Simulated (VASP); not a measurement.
# Al10C in VASP: single point with PBEsol

Aim: the single point of Al10C with PBEsol.

All numbers are computed with VASP 6.6.1; they aren't measurements. Logs are shortened: lines on timing, memory, paths and dates and some standing lists are left out, and cuts for length are marked.

**1. The cell of the first run**

The cell holds a slab with vacuum, 11 atoms: a = 2.836 Å, b = 2.836 Å, c = 39.975 Å, α = 90.00°, β = 90.00°, γ = 120.00°.

**2. Single point, PBEsol**

File INCAR:

```
SYSTEM = Al10C
PREC = Accurate
ENCUT = 520
EDIFF = 1E-6
ISMEAR = 0
SIGMA = 0.1
LREAL = .FALSE.
LASPH = .TRUE.
NELM = 60
ALGO = Normal
ISIF = 2
LWAVE = .FALSE.
LCHARG = .FALSE.
LDIPOL = .TRUE.
IDIPOL = 3
DIPOL = 0.5 0.5 0.503
GGA = PS
NBANDS = 28
```

File KPOINTS:

```
regular mesh
0
G
  12 12 1
  0 0 0
```

File POSCAR:

```
Al10C
1.0
    2.8362844918      0.0000000000      0.0000000000
   -1.4181422459      2.4562944222      0.0000000000
    0.0000000000      0.0000000000     39.9748362768
Al C
10 1
Direct
    0.3333333333      0.6666666667      0.2126337664
    0.0000000000      0.0000000000      0.2709338767
    0.6666666667      0.3333333333      0.3292339870
    0.0000000000      0.0000000000      0.3875340974
    0.3333333333      0.6666666667      0.4458342076
    0.0000000000      0.0000000000      0.5035201780
    0.6666666667      0.3333333333      0.5614996803
    0.0000000000      0.0000000000      0.6197912000
    0.3333333333      0.6666666667      0.6776229413
    0.0000000000      0.0000000000      0.7366719062
    0.0000000000      0.0000000000      0.7864717658
```

Potentials or basis: VASP PAW PBE potentials, release 64 (Al, C).

The run is started by

```bash
> cat potpaw_PBE.64/Al/POTCAR potpaw_PBE.64/C/POTCAR > POTCAR
> mpirun -np 1 vasp_std > vasp.out
```

OUTCAR:

```text
SYSTEM = Al10C
   PREC = Accurate
   ENCUT = 520
   EDIFF = 1E-6
   ISMEAR = 0
   LREAL = .FALSE.
   LASPH = .TRUE.
   NELM = 60
   ISIF = 2
   GGA = PS

 ion  position               nearest neighbor table
   1  0.333  0.667  0.213-   2 2.85   2 2.85   2 2.85
   2  0.000  0.000  0.271-   1 2.85   3 2.85   1 2.85   3 2.85   1 2.85   3 2.85
   3  0.667  0.333  0.329-   2 2.85   2 2.85   2 2.85   4 2.85   4 2.85   4 2.85
   4  0.000  0.000  0.388-   5 2.85   5 2.85   5 2.85   3 2.85   3 2.85   3 2.85
   5  0.333  0.667  0.446-   6 2.83   6 2.83   6 2.83   4 2.85   4 2.85   4 2.85
   6  0.000  0.000  0.504-   5 2.83   5 2.83   5 2.83   7 2.84   7 2.84   7 2.84
   7  0.667  0.333  0.561-   6 2.84   6 2.84   6 2.84   8 2.85   8 2.85   8 2.85
   8  0.000  0.000  0.620-   9 2.83   9 2.83   9 2.83   7 2.85   7 2.85   7 2.85
   9  0.333  0.667  0.678-   8 2.83   8 2.83   8 2.83  10 2.87  10 2.87  10 2.87
  10  0.000  0.000  0.737-  11 1.99   9 2.87   9 2.87   9 2.87
  11  0.000  0.000  0.786-  10 1.99

  LATTYP: Found a hexagonal cell.
 ALAT       =     2.8362844918
 C/A-ratio  =    14.0940855518

  Lattice vectors:

 A1 = (   2.8362844918,   0.0000000000,   0.0000000000)
 A2 = (  -1.4181422459,   2.4562944222,   0.0000000000)
 A3 = (   0.0000000000,   0.0000000000,  39.9748362768)

Analysis of symmetry for initial positions (statically):
=====================================================================
 Subroutine PRICEL returns:
 Original cell was already a primitive cell.

 Routine SETGRP: Setting up the symmetry group for a
 hexagonal supercell.

 Subroutine GETGRP returns: Found  6 space group operations
 (whereof  6 operations were pure point group operations)
 out of a pool of 24 trial point group operations.

The static configuration has the point symmetry C_3v.

Analysis of symmetry for dynamics (positions and initial velocities):
=====================================================================
 Subroutine PRICEL returns:
 Original cell was already a primitive cell.

 Routine SETGRP: Setting up the symmetry group for a
 hexagonal supercell.

 Subroutine GETGRP returns: Found  6 space group operations
 (whereof  6 operations were pure point group operations)
 out of a pool of 24 trial point group operations.

The dynamic configuration has the point symmetry C_3v.

 Subroutine INISYM returns: Found  6 space group operations
 (whereof  6 operations are pure point group operations),
 and found     1 'primitive' translations

----------------------------------------------------------------------------------------

                                     Primitive cell

  volume of cell :     278.4947

  direct lattice vectors                    reciprocal lattice vectors
     2.836284492  0.000000000  0.000000000     0.352573941  0.203558660  0.000000000
    -1.418142246  2.456294422  0.000000000     0.000000000  0.407117319  0.000000000
     0.000000000  0.000000000 39.974836277     0.000000000  0.000000000  0.025015737

  length of vectors
     2.836284492  2.836284492 39.974836277     0.407117319  0.407117319  0.025015737

  position of ions in fractional coordinates (direct lattice)
     0.333333333  0.666666667  0.212633766
     0.000000000  0.000000000  0.270933877
     0.666666667  0.333333333  0.329233987
     0.000000000  0.000000000  0.387534097
     0.333333333  0.666666667  0.445834208
     0.000000000  0.000000000  0.503520178
     0.666666667  0.333333333  0.561499680
     0.000000000  0.000000000  0.619791200
     0.333333333  0.666666667  0.677622941
     0.000000000  0.000000000  0.736671906
     0.000000000  0.000000000  0.786471766

  ion indices of the primitive-cell ions
   primitive index   ion index
                 1           1
                 2           2
                 3           3
                 4           4
                 5           5
                 6           6
                 7           7
                 8           8
                 9           9
                10          10
                11          11

----------------------------------------------------------------------------------------

 KPOINTS: regular mesh

Automatic generation of k-mesh.
 Grid dimensions read from file:
 generate k-points for:   12   12    1

 Generating k-lattice:

  Cartesian coordinates                     Fractional coordinates (reciprocal lattice)
     0.029381162  0.016963222  0.000000000     0.083333333  0.000000000  0.000000000
     0.000000000  0.033926443  0.000000000     0.000000000  0.083333333  0.000000000
     0.000000000  0.000000000  0.025015737     0.000000000  0.000000000  1.000000000

  Length of vectors
     0.033926443  0.033926443  0.025015737

  Shift w.r.t. Gamma in fractional coordinates (k-lattice)
     0.000000000  0.000000000  0.000000000

 Subroutine IBZKPT returns following result:
 ===========================================

 Found     19 irreducible k-points:

 Following reciprocal coordinates:
            Coordinates               Weight
  0.000000  0.000000  0.000000      1.000000
  0.083333 -0.000000  0.000000      6.000000
  0.166667  0.000000  0.000000      6.000000
  0.250000 -0.000000  0.000000      6.000000
  0.333333  0.000000  0.000000      6.000000
  0.416667  0.000000  0.000000      6.000000
[... 11 lines left out ...]
  0.333333  0.250000  0.000000     12.000000
  0.333333  0.333333  0.000000      2.000000
   k-points           NKPTS =     19   k-points in BZ     NKDIM =     19   number of bands    NBANDS=     28
   number of dos      NEDOS =    301   number of ions     NIONS =     11
   total plane-waves  NPLWV = 172800
   dimension x,y,z NGX =    24 NGY =   24 NGZ =  300
   dimension x,y,z NGXF=    48 NGYF=   48 NGZF=  600
   ions per type =              10   1
   NGX,Y,Z   is equivalent  to a cutoff of  14.07, 14.07, 12.48 a.u.
   NGXF,Y,Z  is equivalent  to a cutoff of  28.13, 28.13, 24.95 a.u.
 SYSTEM =  Al10C
   PREC   = accura    normal or accurate (medium, high low for compatibility)
   ISTART =      0    job   : 0-new  1-cont  2-samecut
   ICHARG =      2    charge: 1-file 2-atom 10-const
   ISPIN  =      1    spin polarized calculation?
   LNONCOLLINEAR =      F non collinear calculations
   LSORBIT =      F    spin-orbit coupling
   LASPH  =      T    aspherical Exc in radial PAW
   ENCUT  =  520.0 eV  38.22 Ry    6.18 a.u.   5.27  5.27 74.33*2*pi/ulx,y,z
   NELM   =     60;   NELMIN=  2; NELMDL= -5     # of ELM steps
   EDIFF  = 0.1E-05   stopping-criterion for ELM
   LREAL  =      F    real-space projection
   EDIFFG = 0.1E-04   stopping-criterion for IOM
   NSW    =      0    number of steps for IOM
   IBRION =     -1    ionic relax: 0-MD 1-quasi-New 2-CG
   NFREE  =      0    steps in history (QN), initial steepest desc. (CG)
   ISIF   =      2    stress and relaxation
   ISYM   =      2    0-nonsym 1-usesym 2-fastsym
   POTIM  = 0.5000    time-step for ionic-motion
   TEBEG  =    0.0;   TEEND  =   0.0 temperature during run
   PSTRESS=    0.0 pullay stress
   NELECT =      34.0000    total number of electrons
   NUPDOWN=      -1.0000    fix difference up-down
   EMIN   =  10.00;   EMAX   =-10.00  energy-range for DOS
   EFERMI =   0.00;   METHOD = LEGACY
   ISMEAR =     0;   SIGMA  =   0.10  broadening in eV -4-tet -1-fermi 0-gaus
   EFERMI_NEDOS =   21; number of points for ismear=-14 and -15
   IALGO  =     38    algorithm
   IMIX   =      4    mixing-type and parameters
     AMIX     =   0.40;   BMIX     =  1.00
     AMIX_MAG =   1.60;   BMIX_MAG =  1.00
  volume/ion in A,a.u.               =      25.32       170.85
  Fermi-wavevector in a.u.,A,eV,Ry     =   0.812136  1.534715  8.973928  0.659565
  Thomas-Fermi vector in A             =   1.921624
   LORBIT       =      0    0 simple, 1 ext, 2 COOP (PROOUT), +10 PAW based schemes
   GGA     = PS    functional components
   LHFCALC =     F    Hartree Fock is set to
   AEXX    =    0.0000 exact exchange contribution
   IVDW    =     0    specifies the selected vdW correction
   LEPSILON=     F    determine dielectric tensor
   LRPA    =     F    only Hartree local field effects (RPA)
 non-spin polarized calculation
 Gauss-broadening in eV      SIGMA  =   0.10
  energy-cutoff  :      520.00
  volume of cell :      278.49
 maximum number of plane-waves:      7543
 NGX is ok and might be reduce to    24
   NGX = 11   NGY = 11   NGZ =149

 dipolmoment           0.000000      0.000000     -0.007228 electrons x Angstroem

 number of electron      34.0000000 magnetization

 dipolmoment           0.000000      0.000000      0.124078 electrons x Angstroem

 Free energy of the ion-electron system (eV)
  ---------------------------------------------------
  ext. energy  EPLUGINS =         0.00000000
  ---------------------------------------------------
  free energy    TOTEN  =       -44.59515088 eV

  energy without entropy =      -44.57158643  energy(sigma->0) =      -44.58336866

 E-fermi :   2.6452     XC(G=0):  -6.8657

 val. band max:        2.6423419625   @ k =   0.4167   0.0000   0.0000
 cond. band min:       2.6695018641   @ k =   0.0833   0.0833   0.0000
 fundamental gap:      0.0271599015
 Fermi energy:         2.6452084418

 k-point     1 :       0.0000    0.0000    0.0000
  band No.  band energies     occupation
      1      -8.7831      2.00000
      2      -8.5387      2.00000
      3      -8.2950      2.00000
      4      -7.9602      2.00000
      5      -7.4872      2.00000
      6      -6.8914      2.00000
[... 20 lines left out ...]
     27      11.5112      0.00000
     28      12.5983      0.00000
[... 528 lines left out ...]
 k-point    19 :       0.3333    0.3333    0.0000
  band No.  band energies     occupation
      1      -5.1726      2.00000
      2      -0.7261      2.00000
      3      -0.6014      2.00000
      4      -0.5967      2.00000
      5      -0.5215      2.00000
      6      -0.4126      2.00000
[... 20 lines left out ...]
     27       3.6572      0.00000
     28       3.8037      0.00000

------------------------ aborting loop because EDIFF is reached ----------------------------------------

 vacuum level on the upper side and lower side of the slab       (xc-potential included)         1.578        -1.604

  FORCE on cell =-STRESS in cart. coord.  units (eV):
  Direction    XX          YY          ZZ          XY          YZ          ZX
  --------------------------------------------------------------------------------------
  -------------------------------------------------------------------------------------
  Total       -1.9971674     -1.9971674     -0.9612177      0.0000000      0.0000000     -0.0000000
  in kB      -11.4896857    -11.4896857     -5.5298765      0.0000000      0.0000000     -0.0000000
  external PRESSURE =      -9.5030826 kB  Pullay stress =       0.0000000 kB

 VOLUME and BASIS-vectors are now :
 -----------------------------------------------------------------------------
  energy-cutoff  :      520.00
  volume of cell :      278.49
      direct lattice vectors                 reciprocal lattice vectors
     2.836284492  0.000000000  0.000000000     0.352573941  0.203558660  0.000000000
    -1.418142246  2.456294422  0.000000000     0.000000000  0.407117319  0.000000000
     0.000000000  0.000000000 39.974836277     0.000000000  0.000000000  0.025015737

 POSITION                                       TOTAL-FORCE (eV/Angst)
 -----------------------------------------------------------------------------------
     -0.00000      1.63753      8.50000        -0.000000      0.000000      0.020500
      0.00000      0.00000     10.83054        -0.000000      0.000000      0.051221
      1.41814      0.81876     13.16107         0.000000     -0.000000      0.006792
      0.00000      0.00000     15.49161        -0.000000     -0.000000     -0.026156
     -0.00000      1.63753     17.82215         0.000000      0.000000     -0.069061
      0.00000      0.00000     20.12814        -0.000000      0.000000      0.003246
      1.41814      0.81876     22.44586        -0.000000      0.000000      0.083462
      0.00000      0.00000     24.77605        -0.000000      0.000000     -0.056755
     -0.00000      1.63753     27.08787         0.000000      0.000000      0.139940
      0.00000      0.00000     29.44834         0.000000      0.000000     -0.177376
      0.00000      0.00000     31.43908        -0.000000      0.000000      0.024188
 -----------------------------------------------------------------------------------
    total drift:                               -0.000000      0.000000     -0.000430

  FREE ENERGIE OF THE ION-ELECTRON SYSTEM (eV)
  ---------------------------------------------------
  free  energy   TOTEN  =       -44.5951508846 eV

  energy  without entropy=      -44.5715864274  energy(sigma->0) =      -44.58336866

 vacuum level on the upper side and lower side of the slab         9.943         6.712
```

Run time: 3.1 min. Hardware: 1 thread of Intel Xeon 6975P-C (Granite Rapids), shared host; peak memory 0.47 GiB.

What came out:

```yaml
Free_energy: -44.5952 eV
Largest_force: 0.177 eV/Å
Band_gap_on_the_k_mesh: zero (band 17 reaches 5.07 eV, above the bottom of band 18 at 1.44 eV)
```

Forces in eV/Å, atoms in the order of the input:
```
Al   0.000  0.000  0.021
Al   0.000  0.000  0.051
Al   0.000  0.000  0.007
Al   0.000  0.000 -0.026
Al   0.000  0.000 -0.069
Al   0.000  0.000  0.003
Al   0.000  0.000  0.083
Al   0.000  0.000 -0.057
Al   0.000  0.000  0.140
Al   0.000  0.000 -0.177
C    0.000  0.000  0.024
```

Caveat: the PAW data sets were made with another functional, which shifts forces and pressure a little.
